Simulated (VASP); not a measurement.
# Core-hole spectrum of BaTiO3, part 3 of 3

Wanted: the near-edge structure of BaTiO3. The cell has space group R3m. The start is a cell from a database of measured crystal structures.

VASP 6.6.1, plane waves and PAW; the level of theory is named at each step.

Still holding for the runs below: This run has no spin polarisation, although Ti can carry a moment.

So far. Step 3 (L2,3 edge, Wyckoff site Ti a, full hole): The smoothed xx curve reaches a tenth of its top at about 445 eV.

## (4) L2,3 edge, Wyckoff site Ti a, no hole (continued)

Level of this step: supercell core-hole method, LDA, no hole, no spin polarisation; plane waves and PAW (Ti_sv, Ba_sv_GW, Ti_sv, O) (VASP).

From OUTCAR (step 4):

```text
The static configuration has the point symmetry C_3v.

 Found      6 irreducible k-points:

   NELECT =      80.0000    total number of electrons

 the core state eigenenergies are
   1-  1s  -4857.4103  2s   -526.2913  2p   -433.5549
   2-  1s -37234.8291  2s  -5872.3178  2p  -5263.5247  3s  -1227.8359  3p  -1032.7695
       3d   -749.7249  4s   -228.9800  4p   -166.0893  4d    -74.8351
   3-  1s -37234.8291  2s  -5872.3178  2p  -5263.5247  3s  -1227.8359  3p  -1032.7695
       3d   -749.7249  4s   -228.9800  4p   -166.0893  4d    -74.8351
   4-  1s  -4857.4098  2s   -526.2910  2p   -433.5545
   5-  1s   -499.2714
   6-  1s   -499.2713
   7-  1s   -499.2714
   8-  1s   -499.2713
   9-  1s   -499.2714
  10-  1s   -499.2713

 E-fermi :   5.3821

 k-point     1 :       0.0000    0.0000    0.0000
  band No.  band energies     occupation
    ...
     36       4.6203      2.00000
     37       4.6203      2.00000
     38       4.9648      2.00000
     39       4.9648      2.00000
     40       4.9833      2.00000
     41       7.3048      0.00000
     42       7.3048      0.00000
     43       7.4614      0.00000
     44       9.3097      0.00000
     45       9.4598      0.00000
    ...

 k-point     2 :       0.3333   -0.0000    0.0000
  band No.  band energies     occupation
    ...
     36       4.3827      2.00000
     37       4.4454      2.00000
     38       4.4528      2.00000
     39       4.4857      2.00000
     40       4.6460      2.00000
     41       7.7480      0.00000
     42       7.9707      0.00000
     43       7.9990      0.00000
     44       8.8084      0.00000
     45       8.9899      0.00000
    ...

  Total       -8.5511189     -8.5511189     -8.6519146      0.0000000      0.0000000      0.0000000
  in kB     -106.6992859   -106.6992859   -107.9569960      0.0000000      0.0000000      0.0000000
  external PRESSURE =    -107.1185226 kB  Pullay stress =       0.0000000 kB

 POSITION                                       TOTAL-FORCE (eV/Angst)
 -----------------------------------------------------------------------------------
      0.00000      0.00000     -3.58540        -0.000000     -0.000000      0.058180
      0.00000      3.26476     -2.31839        -0.000000      0.000000     -0.169278
      0.00000      0.00000      0.00000        -0.000000      0.000000     -0.169277
      0.00000      6.52952     -1.26700        -0.000000     -0.000000      0.058303
      1.38852     -0.80166     -4.55634         0.035636     -0.020574      0.037016
      1.38852      5.72786     -2.23795         0.035653     -0.020584      0.037008
     -1.38852     -0.80166     -4.55634        -0.035636     -0.020574      0.037016
     -1.38852      5.72786     -2.23795        -0.035653     -0.020584      0.037008
      0.00000      1.60332     -4.55634        -0.000000      0.041148      0.037016
      0.00000      8.13285     -2.23795        -0.000000      0.041168      0.037008
 -----------------------------------------------------------------------------------
    total drift:                                0.000000     -0.000014      0.000204

  FREE ENERGIE OF THE ION-ELECTRON SYSTEM (eV)
  ---------------------------------------------------
  free  energy   TOTEN  =       -91.6885350377 eV

  energy  without entropy=      -91.6885350377  energy(sigma->0) =      -91.68853504

[... 8 parts as in an earlier step ...]

[... 4 further parts left out ...]
```

Numbers from this step:

```
free energy (TOTEN) : -91.6885 eV
Fermi energy        : 5.382 eV
pressure            : -10.71 GPa
```

Smoothed further by a Gaussian, to a width of roughly 1 to 1.2 eV in all; heights scale with one over the cell volume; the energy axis is the program's own, and the fall at its high end is where NBANDS ends. The imaginary dielectric function times 10^5 by photon energy; read off at these points:

```
photon energy (eV)       xx      zz
             446.0   0.0354  0.0301
             447.0     13.1    13.2
             448.0      264     292
             449.0      919     997
             449.3     1032    1080
             449.4     1039    1071
             450.0      732     688
             451.0      497     468
             452.0      361     343
             453.0      303     287
             454.0      114     105
             455.0     60.8    56.5
             456.0     25.1    23.6
             457.0     27.6    27.0
             458.0     7.33    8.34
             459.0     8.41    9.66
             460.0     12.4    15.7
             461.0     19.6    24.0
             462.0     35.3    37.3
             463.0     53.2    52.7
             464.0     83.2    82.5
             465.0     83.7    82.0
             465.9     93.9    99.8
             466.0     93.1    99.3
             467.0     52.8    55.2
             468.0     35.7    38.4
             469.0     32.8    32.5
             470.0     41.7    42.3
             471.0     27.1    27.4
             472.0     35.4    33.1
             473.0     47.7    50.0
             474.0     31.2    32.3
             475.0     26.6    25.6
             476.0     66.4    68.7
             477.0     41.4    44.4
             478.0     14.9    12.4
             479.0    0.718   0.549
             480.0  0.00115       0
```

The smoothed xx curve reaches a tenth of its top at about 448 eV.

## (5) Summary

This step: supercell core-hole method, LDA; plane waves and PAW (VASP 6.6.1).

No new run; the numbers come from the runs before.

Core-hole runs:

```csv
site,hole,cost (core minutes)
Ti a,full hole,1.71
Ti a,no hole,2
```

## (6) Outcome

```json
{
  "L2,3 edge of Ti a, full hole": "xx reaches a tenth of its top at 445.43 eV on the program's axis; share within the next 5 eV of the next 20 eV: 87 %",
  "L2,3 edge of Ti a, no hole": "xx reaches a tenth of its top at 447.58 eV on the program's axis; share within the next 5 eV of the next 20 eV: 74 %"
}
```

The Ti L2,3 edge, for light polarised along x, reaches a tenth of its top at 445.43 eV on the program's axis. That mark passes over any weaker pre-edge, and only dipole transitions enter. In the charged run (full hole) weight just under or at the onset may be a state bound to the hole or the highest filled band counted as a final state; this wasn't checked, so onset and share of that run are in doubt. Share of the first 20 eV of absorption that lies within 5 eV of the onset: 74 % with no hole and 87 % with full hole. The hole draws weight to the edge. One site of the element was run (Wyckoff letter a). With 10 atoms and a 3×3×3 mesh the peak shapes still carry the imprint of the mesh, and the holes are close enough to feel one another. The fall at the high end is where NBANDS ends. The method knows neither the spin-orbit splitting of the core shell nor multiplets, so the measured edge has more structure. The other core electrons stay frozen, so neither the program's energy axis nor the change of TOTEN is an excitation energy; spectra are aligned at the onset when set beside measurement. The given cell is kept, although it stands at -10.7 GPa at LDA and ENCUT = 400 eV, which holds the mismatch of the given cell with this functional and any basis-set error. The atoms weren't relaxed and carry forces of up to 0.17 eV/Å at LDA in the cell without a hole, so the numbers belong to the given coordinates, and a relaxation would change them. Not tabulated here, as repeats of values shown or as unfit to read for their mesh, reference level or band range: gaps (L2,3 edge, supercell without a hole); pressures of a box with vacuum or a charge (L2,3 edge); core levels (L2,3 edge).

Measured cost of this study's runs, whether or not they are used above (VASP, LDA, BaTiO3, 10 atoms, k-mesh 3×3×3, cutoff 400 eV), all on 8 MPI ranks of AMD EPYC 9R45 (Zen 5), shared host:

| run | wall time |
| --- | --- |
| SCF | 6 s |
| SCF and core-level spectrum, with a core hole | 13 s |
| SCF and core-level spectrum | 15 s |

[Lines on the potential files, build, host, timing and source positions are cut from VASP's logs without a mark.]

[Logs are printed without paths, hosts, clocks, repeated set-up lines and the standing remarks that a program may print on its own settings, such as how far it seeks lower states.]

[Hosts, paths, dates, database ids (printed as entryN), source tags and the programs' standing remarks are cut or masked in the printed files.]
